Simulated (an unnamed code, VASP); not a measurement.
## Sn: VASP beside the unnamed code

Wanted: the spread between two codes on one cell, functional and k mesh. The cell is taken from a series of runs on this material, whose earlier steps may have relaxed, scaled, displaced or heated it; both programs get it as it stands.

Method: plane waves, with VASP 6.6.1 beside it; PBEsol, in the unnamed code.

## Step 1: The structure

The structure is trigonal, space group R-3m (No. 166). Conventional cell: a = 4.485 Å, b = 4.485 Å, c = 11.537 Å, α = 90.00°, β = 90.00°, γ = 120.00°. Nearest to Sn lie 4 Sn at 2.79 to 2.82 Å.

## Step 2: VASP: zone-centre phonons, PBEsol

Second derivatives magnify differences that forces hide, and they need a tight electronic threshold.

Lines of VASP's logs that name or quote its potential files are left out.

INCAR

```
SYSTEM = Sn
PREC = Accurate
ENCUT = 500
EDIFF = 1E-08
NELM = 120
ISMEAR = 0
SIGMA = 0.015
LREAL = .FALSE.
ALGO = Normal
GGA = PS
NBANDS = 20
LORBIT = 11
LWAVE = .FALSE.
LCHARG = .FALSE.
ISIF = 2
ISYM = 2
IBRION = 8
LASPH = .TRUE.
GGA_COMPAT = .FALSE.
KPAR = 2
```

POSCAR

```
Sn
1.0
    0.1058996635      3.2774768485      3.2774768485
    3.2774768485      0.1058996635      3.2774768485
    3.2774768485      3.2774768485      0.1058996635
Sn
2
Direct
    0.5027805898      0.5027805898      0.5027805898
    0.7472194102      0.7472194102      0.7472194102
```

KPOINTS

```
Points of the shifted mesh
1728
Reciprocal
 0.0416666667  0.0416666667  0.0416666667 1
 0.0416666667  0.0416666667  0.1250000000 1
 0.0416666667  0.0416666667  0.2083333333 1
 0.0416666667  0.0416666667  0.2916666667 1
 0.0416666667  0.0416666667  0.3750000000 1
 0.0416666667  0.0416666667  0.4583333333 1
 0.0416666667  0.0416666667  0.5416666667 1
 0.0416666667  0.0416666667  0.6250000000 1
 0.0416666667  0.0416666667  0.7083333333 1
 0.0416666667  0.0416666667  0.7916666667 1
 0.0416666667  0.0416666667  0.8750000000 1
 0.0416666667  0.0416666667  0.9583333333 1
 0.0416666667  0.1250000000  0.0416666667 1
 0.0416666667  0.1250000000  0.1250000000 1
 0.0416666667  0.1250000000  0.2083333333 1
 0.0416666667  0.1250000000  0.2916666667 1
 0.0416666667  0.1250000000  0.3750000000 1
 0.0416666667  0.1250000000  0.4583333333 1
 0.0416666667  0.1250000000  0.5416666667 1
 0.0416666667  0.1250000000  0.6250000000 1
 0.0416666667  0.1250000000  0.7083333333 1
 0.0416666667  0.1250000000  0.7916666667 1
 0.0416666667  0.1250000000  0.8750000000 1
 0.0416666667  0.1250000000  0.9583333333 1
 0.0416666667  0.2083333333  0.0416666667 1
 0.0416666667  0.2083333333  0.1250000000 1
 0.0416666667  0.2083333333  0.2083333333 1
 0.0416666667  0.2083333333  0.2916666667 1
 0.0416666667  0.2083333333  0.3750000000 1
 0.0416666667  0.2083333333  0.4583333333 1
 0.0416666667  0.2083333333  0.5416666667 1
 0.0416666667  0.2083333333  0.6250000000 1
 0.0416666667  0.2083333333  0.7083333333 1
 0.0416666667  0.2083333333  0.7916666667 1
 0.0416666667  0.2083333333  0.8750000000 1
 0.0416666667  0.2083333333  0.9583333333 1
 0.0416666667  0.2916666667  0.0416666667 1
 0.0416666667  0.2916666667  0.1250000000 1
 0.0416666667  0.2916666667  0.2083333333 1
 0.0416666667  0.2916666667  0.2916666667 1
 0.0416666667  0.2916666667  0.3750000000 1
 0.0416666667  0.2916666667  0.4583333333 1
 0.0416666667  0.2916666667  0.5416666667 1
 0.0416666667  0.2916666667  0.6250000000 1
 0.0416666667  0.2916666667  0.7083333333 1
 0.0416666667  0.2916666667  0.7916666667 1
 0.0416666667  0.2916666667  0.8750000000 1
 0.0416666667  0.2916666667  0.9583333333 1
 0.0416666667  0.3750000000  0.0416666667 1
 0.0416666667  0.3750000000  0.1250000000 1
 0.0416666667  0.3750000000  0.2083333333 1
 0.0416666667  0.3750000000  0.2916666667 1
 0.0416666667  0.3750000000  0.3750000000 1
 0.0416666667  0.3750000000  0.4583333333 1
 0.0416666667  0.3750000000  0.5416666667 1
 0.0416666667  0.3750000000  0.6250000000 1
 0.0416666667  0.3750000000  0.7083333333 1
 0.0416666667  0.3750000000  0.7916666667 1
 0.0416666667  0.3750000000  0.8750000000 1
 0.0416666667  0.3750000000  0.9583333333 1
 0.0416666667  0.4583333333  0.0416666667 1
 0.0416666667  0.4583333333  0.1250000000 1
 0.0416666667  0.4583333333  0.2083333333 1
 0.0416666667  0.4583333333  0.2916666667 1
 0.0416666667  0.4583333333  0.3750000000 1
 0.0416666667  0.4583333333  0.4583333333 1
 0.0416666667  0.4583333333  0.5416666667 1
 0.0416666667  0.4583333333  0.6250000000 1
 0.0416666667  0.4583333333  0.7083333333 1
 0.0416666667  0.4583333333  0.7916666667 1
 0.0416666667  0.4583333333  0.8750000000 1
 0.0416666667  0.4583333333  0.9583333333 1
 0.0416666667  0.5416666667  0.0416666667 1
 0.0416666667  0.5416666667  0.1250000000 1
 0.0416666667  0.5416666667  0.2083333333 1
 0.0416666667  0.5416666667  0.2916666667 1
 0.0416666667  0.5416666667  0.3750000000 1
 0.0416666667  0.5416666667  0.4583333333 1
 0.0416666667  0.5416666667  0.5416666667 1
 0.0416666667  0.5416666667  0.6250000000 1
 0.0416666667  0.5416666667  0.7083333333 1
 0.0416666667  0.5416666667  0.7916666667 1
 0.0416666667  0.5416666667  0.8750000000 1
 0.0416666667  0.5416666667  0.9583333333 1
 0.0416666667  0.6250000000  0.0416666667 1
 0.0416666667  0.6250000000  0.1250000000 1
 0.0416666667  0.6250000000  0.2083333333 1
 0.0416666667  0.6250000000  0.2916666667 1
 0.0416666667  0.6250000000  0.3750000000 1
 0.0416666667  0.6250000000  0.4583333333 1
 0.0416666667  0.6250000000  0.5416666667 1
 0.0416666667  0.6250000000  0.6250000000 1
 0.0416666667  0.6250000000  0.7083333333 1
 0.0416666667  0.6250000000  0.7916666667 1
 0.0416666667  0.6250000000  0.8750000000 1
 0.0416666667  0.6250000000  0.9583333333 1
 0.0416666667  0.7083333333  0.0416666667 1
 0.0416666667  0.7083333333  0.1250000000 1
 0.0416666667  0.7083333333  0.2083333333 1
 0.0416666667  0.7083333333  0.2916666667 1
 0.0416666667  0.7083333333  0.3750000000 1
 0.0416666667  0.7083333333  0.4583333333 1
 0.0416666667  0.7083333333  0.5416666667 1
 0.0416666667  0.7083333333  0.6250000000 1
 0.0416666667  0.7083333333  0.7083333333 1
 0.0416666667  0.7083333333  0.7916666667 1
 0.0416666667  0.7083333333  0.8750000000 1
 0.0416666667  0.7083333333  0.9583333333 1
 0.0416666667  0.7916666667  0.0416666667 1
 0.0416666667  0.7916666667  0.1250000000 1
 0.0416666667  0.7916666667  0.2083333333 1
 0.0416666667  0.7916666667  0.2916666667 1
[... 1390 lines left out ...]
 0.8750000000  0.4583333333  0.1250000000 1
 0.8750000000  0.4583333333  0.2083333333 1
 0.8750000000  0.4583333333  0.2916666667 1
 0.8750000000  0.4583333333  0.3750000000 1
 0.8750000000  0.4583333333  0.4583333333 1
 0.8750000000  0.4583333333  0.5416666667 1
 0.8750000000  0.4583333333  0.6250000000 1
 0.8750000000  0.4583333333  0.7083333333 1
 0.8750000000  0.4583333333  0.7916666667 1
 0.8750000000  0.4583333333  0.8750000000 1
 0.8750000000  0.4583333333  0.9583333333 1
 0.8750000000  0.5416666667  0.0416666667 1
 0.8750000000  0.5416666667  0.1250000000 1
 0.8750000000  0.5416666667  0.2083333333 1
 0.8750000000  0.5416666667  0.2916666667 1
 0.8750000000  0.5416666667  0.3750000000 1
 0.8750000000  0.5416666667  0.4583333333 1
 0.8750000000  0.5416666667  0.5416666667 1
 0.8750000000  0.5416666667  0.6250000000 1
 0.8750000000  0.5416666667  0.7083333333 1
 0.8750000000  0.5416666667  0.7916666667 1
 0.8750000000  0.5416666667  0.8750000000 1
 0.8750000000  0.5416666667  0.9583333333 1
 0.8750000000  0.6250000000  0.0416666667 1
 0.8750000000  0.6250000000  0.1250000000 1
 0.8750000000  0.6250000000  0.2083333333 1
 0.8750000000  0.6250000000  0.2916666667 1
 0.8750000000  0.6250000000  0.3750000000 1
 0.8750000000  0.6250000000  0.4583333333 1
 0.8750000000  0.6250000000  0.5416666667 1
 0.8750000000  0.6250000000  0.6250000000 1
 0.8750000000  0.6250000000  0.7083333333 1
 0.8750000000  0.6250000000  0.7916666667 1
 0.8750000000  0.6250000000  0.8750000000 1
 0.8750000000  0.6250000000  0.9583333333 1
 0.8750000000  0.7083333333  0.0416666667 1
 0.8750000000  0.7083333333  0.1250000000 1
 0.8750000000  0.7083333333  0.2083333333 1
 0.8750000000  0.7083333333  0.2916666667 1
 0.8750000000  0.7083333333  0.3750000000 1
 0.8750000000  0.7083333333  0.4583333333 1
 0.8750000000  0.7083333333  0.5416666667 1
 0.8750000000  0.7083333333  0.6250000000 1
 0.8750000000  0.7083333333  0.7083333333 1
 0.8750000000  0.7083333333  0.7916666667 1
 0.8750000000  0.7083333333  0.8750000000 1
 0.8750000000  0.7083333333  0.9583333333 1
 0.8750000000  0.7916666667  0.0416666667 1
 0.8750000000  0.7916666667  0.1250000000 1
 0.8750000000  0.7916666667  0.2083333333 1
 0.8750000000  0.7916666667  0.2916666667 1
 0.8750000000  0.7916666667  0.3750000000 1
 0.8750000000  0.7916666667  0.4583333333 1
 0.8750000000  0.7916666667  0.5416666667 1
 0.8750000000  0.7916666667  0.6250000000 1
 0.8750000000  0.7916666667  0.7083333333 1
 0.8750000000  0.7916666667  0.7916666667 1
 0.8750000000  0.7916666667  0.8750000000 1
 0.8750000000  0.7916666667  0.9583333333 1
 0.8750000000  0.8750000000  0.0416666667 1
 0.8750000000  0.8750000000  0.1250000000 1
 0.8750000000  0.8750000000  0.2083333333 1
 0.8750000000  0.8750000000  0.2916666667 1
 0.8750000000  0.8750000000  0.3750000000 1
 0.8750000000  0.8750000000  0.4583333333 1
 0.8750000000  0.8750000000  0.5416666667 1
 0.8750000000  0.8750000000  0.6250000000 1
 0.8750000000  0.8750000000  0.7083333333 1
 0.8750000000  0.8750000000  0.7916666667 1
 0.8750000000  0.8750000000  0.8750000000 1
 0.8750000000  0.8750000000  0.9583333333 1
 0.8750000000  0.9583333333  0.0416666667 1
 0.8750000000  0.9583333333  0.1250000000 1
 0.8750000000  0.9583333333  0.2083333333 1
 0.8750000000  0.9583333333  0.2916666667 1
 0.8750000000  0.9583333333  0.3750000000 1
 0.8750000000  0.9583333333  0.4583333333 1
 0.8750000000  0.9583333333  0.5416666667 1
 0.8750000000  0.9583333333  0.6250000000 1
 0.8750000000  0.9583333333  0.7083333333 1
 0.8750000000  0.9583333333  0.7916666667 1
 0.8750000000  0.9583333333  0.8750000000 1
 0.8750000000  0.9583333333  0.9583333333 1
 0.9583333333  0.0416666667  0.0416666667 1
 0.9583333333  0.0416666667  0.1250000000 1
 0.9583333333  0.0416666667  0.2083333333 1
 0.9583333333  0.0416666667  0.2916666667 1
 0.9583333333  0.0416666667  0.3750000000 1
 0.9583333333  0.0416666667  0.4583333333 1
 0.9583333333  0.0416666667  0.5416666667 1
 0.9583333333  0.0416666667  0.6250000000 1
 0.9583333333  0.0416666667  0.7083333333 1
 0.9583333333  0.0416666667  0.7916666667 1
 0.9583333333  0.0416666667  0.8750000000 1
 0.9583333333  0.0416666667  0.9583333333 1
 0.9583333333  0.1250000000  0.0416666667 1
 0.9583333333  0.1250000000  0.1250000000 1
 0.9583333333  0.1250000000  0.2083333333 1
 0.9583333333  0.1250000000  0.2916666667 1
 0.9583333333  0.1250000000  0.3750000000 1
 0.9583333333  0.1250000000  0.4583333333 1
 0.9583333333  0.1250000000  0.5416666667 1
 0.9583333333  0.1250000000  0.6250000000 1
 0.9583333333  0.1250000000  0.7083333333 1
 0.9583333333  0.1250000000  0.7916666667 1
 0.9583333333  0.1250000000  0.8750000000 1
 0.9583333333  0.1250000000  0.9583333333 1
 0.9583333333  0.2083333333  0.0416666667 1
 0.9583333333  0.2083333333  0.1250000000 1
 0.9583333333  0.2083333333  0.2083333333 1
 0.9583333333  0.2083333333  0.2916666667 1
 0.9583333333  0.2083333333  0.3750000000 1
 0.9583333333  0.2083333333  0.4583333333 1
 0.9583333333  0.2083333333  0.5416666667 1
 0.9583333333  0.2083333333  0.6250000000 1
 0.9583333333  0.2083333333  0.7083333333 1
 0.9583333333  0.2083333333  0.7916666667 1
 0.9583333333  0.2083333333  0.8750000000 1
 0.9583333333  0.2083333333  0.9583333333 1
 0.9583333333  0.2916666667  0.0416666667 1
 0.9583333333  0.2916666667  0.1250000000 1
 0.9583333333  0.2916666667  0.2083333333 1
 0.9583333333  0.2916666667  0.2916666667 1
 0.9583333333  0.2916666667  0.3750000000 1
 0.9583333333  0.2916666667  0.4583333333 1
 0.9583333333  0.2916666667  0.5416666667 1
 0.9583333333  0.2916666667  0.6250000000 1
 0.9583333333  0.2916666667  0.7083333333 1
 0.9583333333  0.2916666667  0.7916666667 1
 0.9583333333  0.2916666667  0.8750000000 1
 0.9583333333  0.2916666667  0.9583333333 1
 0.9583333333  0.3750000000  0.0416666667 1
 0.9583333333  0.3750000000  0.1250000000 1
 0.9583333333  0.3750000000  0.2083333333 1
 0.9583333333  0.3750000000  0.2916666667 1
 0.9583333333  0.3750000000  0.3750000000 1
 0.9583333333  0.3750000000  0.4583333333 1
 0.9583333333  0.3750000000  0.5416666667 1
 0.9583333333  0.3750000000  0.6250000000 1
 0.9583333333  0.3750000000  0.7083333333 1
 0.9583333333  0.3750000000  0.7916666667 1
 0.9583333333  0.3750000000  0.8750000000 1
 0.9583333333  0.3750000000  0.9583333333 1
 0.9583333333  0.4583333333  0.0416666667 1
 0.9583333333  0.4583333333  0.1250000000 1
 0.9583333333  0.4583333333  0.2083333333 1
 0.9583333333  0.4583333333  0.2916666667 1
 0.9583333333  0.4583333333  0.3750000000 1
 0.9583333333  0.4583333333  0.4583333333 1
 0.9583333333  0.4583333333  0.5416666667 1
 0.9583333333  0.4583333333  0.6250000000 1
 0.9583333333  0.4583333333  0.7083333333 1
 0.9583333333  0.4583333333  0.7916666667 1
 0.9583333333  0.4583333333  0.8750000000 1
 0.9583333333  0.4583333333  0.9583333333 1
 0.9583333333  0.5416666667  0.0416666667 1
 0.9583333333  0.5416666667  0.1250000000 1
 0.9583333333  0.5416666667  0.2083333333 1
 0.9583333333  0.5416666667  0.2916666667 1
 0.9583333333  0.5416666667  0.3750000000 1
 0.9583333333  0.5416666667  0.4583333333 1
 0.9583333333  0.5416666667  0.5416666667 1
 0.9583333333  0.5416666667  0.6250000000 1
 0.9583333333  0.5416666667  0.7083333333 1
 0.9583333333  0.5416666667  0.7916666667 1
 0.9583333333  0.5416666667  0.8750000000 1
 0.9583333333  0.5416666667  0.9583333333 1
 0.9583333333  0.6250000000  0.0416666667 1
 0.9583333333  0.6250000000  0.1250000000 1
 0.9583333333  0.6250000000  0.2083333333 1
 0.9583333333  0.6250000000  0.2916666667 1
 0.9583333333  0.6250000000  0.3750000000 1
 0.9583333333  0.6250000000  0.4583333333 1
 0.9583333333  0.6250000000  0.5416666667 1
 0.9583333333  0.6250000000  0.6250000000 1
 0.9583333333  0.6250000000  0.7083333333 1
 0.9583333333  0.6250000000  0.7916666667 1
 0.9583333333  0.6250000000  0.8750000000 1
 0.9583333333  0.6250000000  0.9583333333 1
 0.9583333333  0.7083333333  0.0416666667 1
 0.9583333333  0.7083333333  0.1250000000 1
 0.9583333333  0.7083333333  0.2083333333 1
 0.9583333333  0.7083333333  0.2916666667 1
 0.9583333333  0.7083333333  0.3750000000 1
 0.9583333333  0.7083333333  0.4583333333 1
 0.9583333333  0.7083333333  0.5416666667 1
 0.9583333333  0.7083333333  0.6250000000 1
 0.9583333333  0.7083333333  0.7083333333 1
 0.9583333333  0.7083333333  0.7916666667 1
 0.9583333333  0.7083333333  0.8750000000 1
 0.9583333333  0.7083333333  0.9583333333 1
 0.9583333333  0.7916666667  0.0416666667 1
 0.9583333333  0.7916666667  0.1250000000 1
 0.9583333333  0.7916666667  0.2083333333 1
 0.9583333333  0.7916666667  0.2916666667 1
 0.9583333333  0.7916666667  0.3750000000 1
 0.9583333333  0.7916666667  0.4583333333 1
 0.9583333333  0.7916666667  0.5416666667 1
 0.9583333333  0.7916666667  0.6250000000 1
 0.9583333333  0.7916666667  0.7083333333 1
 0.9583333333  0.7916666667  0.7916666667 1
 0.9583333333  0.7916666667  0.8750000000 1
 0.9583333333  0.7916666667  0.9583333333 1
 0.9583333333  0.8750000000  0.0416666667 1
 0.9583333333  0.8750000000  0.1250000000 1
 0.9583333333  0.8750000000  0.2083333333 1
 0.9583333333  0.8750000000  0.2916666667 1
 0.9583333333  0.8750000000  0.3750000000 1
 0.9583333333  0.8750000000  0.4583333333 1
 0.9583333333  0.8750000000  0.5416666667 1
 0.9583333333  0.8750000000  0.6250000000 1
 0.9583333333  0.8750000000  0.7083333333 1
 0.9583333333  0.8750000000  0.7916666667 1
 0.9583333333  0.8750000000  0.8750000000 1
 0.9583333333  0.8750000000  0.9583333333 1
 0.9583333333  0.9583333333  0.0416666667 1
 0.9583333333  0.9583333333  0.1250000000 1
 0.9583333333  0.9583333333  0.2083333333 1
 0.9583333333  0.9583333333  0.2916666667 1
 0.9583333333  0.9583333333  0.3750000000 1
 0.9583333333  0.9583333333  0.4583333333 1
 0.9583333333  0.9583333333  0.5416666667 1
 0.9583333333  0.9583333333  0.6250000000 1
 0.9583333333  0.9583333333  0.7083333333 1
 0.9583333333  0.9583333333  0.7916666667 1
 0.9583333333  0.9583333333  0.8750000000 1
 0.9583333333  0.9583333333  0.9583333333 1
```

PAW data sets: Sn_d (PBE family, release 64).

The run is started by

```bash
mpirun -np 2 vasp_std
```

Numbers of over 12 decimals in the logs are rounded to 6 here.

Output:

```text
[banner, memory and clock lines left out]
running    2 mpi-ranks, on    1 nodes
 distrk:  each k-point on    1 cores,    2 groups
 distr:  one band on    1 cores,    1 groups

 POSCAR found type information on POSCAR Sn
 POSCAR found :  1 types and       2 ions
|                                                                             |
|               ----> ADVICE to this user running VASP <----                  |
|                                                                             |
|     You enforced a specific xc type in the INCAR file but a different       |
|     [... a line on the potential file left out ...]
|     I HOPE YOU KNOW WHAT YOU ARE DOING!                                     |
|                                                                             |

 LDA part: xc-table for (Slater+PW92), standard interpolation
 POSCAR, INCAR and KPOINTS ok, starting setup
 FFT: planning ... GRIDC
 FFT: planning ... GRID_SOFT
 FFT: planning ... GRID
 WAVECAR not read
 entering main loop
       N       E                     dE             d eps       ncg     rms          rms(c)
DAV:   1     0.221228680288E+03    0.22123E+03   -0.14775E+04 69552   0.201E+03
DAV:   2     0.146632981574E+02   -0.20657E+03   -0.20277E+03 69292   0.441E+02
DAV:   3    -0.780355227100E+01   -0.22467E+02   -0.22328E+02 78768   0.142E+02
DAV:   4    -0.851583240020E+01   -0.71228E+00   -0.71190E+00 78608   0.285E+01
DAV:   5    -0.854042537624E+01   -0.24593E-01   -0.24592E-01 94304   0.516E+00    0.337E+00
DAV:   6    -0.846310112601E+01    0.77324E-01   -0.47363E-02 93236   0.282E+00    0.190E+00
DAV:   7    -0.842686317228E+01    0.36238E-01   -0.61842E-02 75476   0.270E+00    0.172E-01
DAV:   8    -0.842777929090E+01   -0.91612E-03   -0.73271E-03 76960   0.998E-01    0.608E-02
DAV:   9    -0.842801675438E+01   -0.23746E-03   -0.36134E-04 86888   0.139E-01    0.181E-02
DAV:  10    -0.842803605081E+01   -0.19296E-04   -0.33143E-05 79444   0.554E-02    0.588E-03
DAV:  11    -0.842803859987E+01   -0.25491E-05   -0.48719E-06 86064   0.164E-02    0.207E-03
DAV:  12    -0.842803862251E+01   -0.22639E-07   -0.62211E-07 78584   0.717E-03    0.781E-04
DAV:  13    -0.842803860641E+01    0.16105E-07   -0.42333E-08 64760   0.150E-03    0.294E-04
DAV:  14    -0.842803863237E+01   -0.25962E-07   -0.82413E-09 50528   0.893E-04    0.100E-04
DAV:  15    -0.842803862696E+01    0.54110E-08   -0.16062E-09 40812   0.456E-04
   1 F= -.84280386E+01 E0= -.84280249E+01  d E =-.275087E-04
 Linear response reoptimize wavefunctions to high precision
DAV:   1    -0.842803863081E+01   -0.38467E-08   -0.63498E-10 42692   0.330E-04
DAV:   2    -0.842803863082E+01   -0.17735E-10   -0.25691E-10 38816   0.176E-04
 Linear response DOF=           1
 Linear response progress:
  Degree of freedom:   1/  1
       N       E                     dE             d eps       ncg     rms          rms(c)
RMM:   1    -0.213944147163E+00   -0.21394E+00    0.57926E-01 86606   0.101E+01
RMM:   2    -0.220621462899E+00   -0.66773E-02   -0.20020E-02121022   0.118E+00    0.711E-02
RMM:   3    -0.220805349260E+00   -0.18389E-03   -0.16565E-03127329   0.328E-01    0.331E-02
RMM:   4    -0.220727747395E+00    0.77602E-04   -0.11393E-04126326   0.992E-02    0.117E-02
RMM:   5    -0.220725079462E+00    0.26679E-05   -0.16587E-05129748   0.336E-02    0.392E-03
RMM:   6    -0.220725566551E+00   -0.48709E-06   -0.10762E-06127533   0.975E-03    0.189E-03
RMM:   7    -0.220723094450E+00    0.24721E-05   -0.22118E-07127636   0.356E-03    0.319E-04
RMM:   8    -0.220720539230E+00    0.25552E-05   -0.18736E-08132252   0.126E-03    0.242E-04
RMM:   9    -0.220718272746E+00    0.22665E-05    0.47609E-08130400   0.520E-04    0.586E-05
RMM:  10    -0.220718694818E+00   -0.42207E-06    0.43772E-08137524   0.214E-04    0.329E-05
RMM:  11    -0.220718644898E+00    0.49920E-07    0.25442E-08132502   0.109E-04    0.658E-06
RMM:  12    -0.220718642948E+00    0.19501E-08    0.41953E-08139002   0.586E-05    0.617E-06
 first order change of Fermi-energy  -0.43599E+00
 force on displaced ion       1 direction 1 :  -8.163  -0.051  -0.051
 Linear response finished
```

(Continued in part 2 of 2.)

[Lines on the potential files, build, host, timing and source positions are cut from VASP's logs without a mark.]

[Logs are printed without paths, hosts, clocks, repeated set-up lines and the standing remarks that a program may print on its own settings, such as how far it seeks lower states.]

[Hosts, paths, dates, database ids (printed as entryN), source tags and the programs' standing remarks are cut or masked in the printed files.]

[VASP runs that did not converge can be left out without a line of their own.]
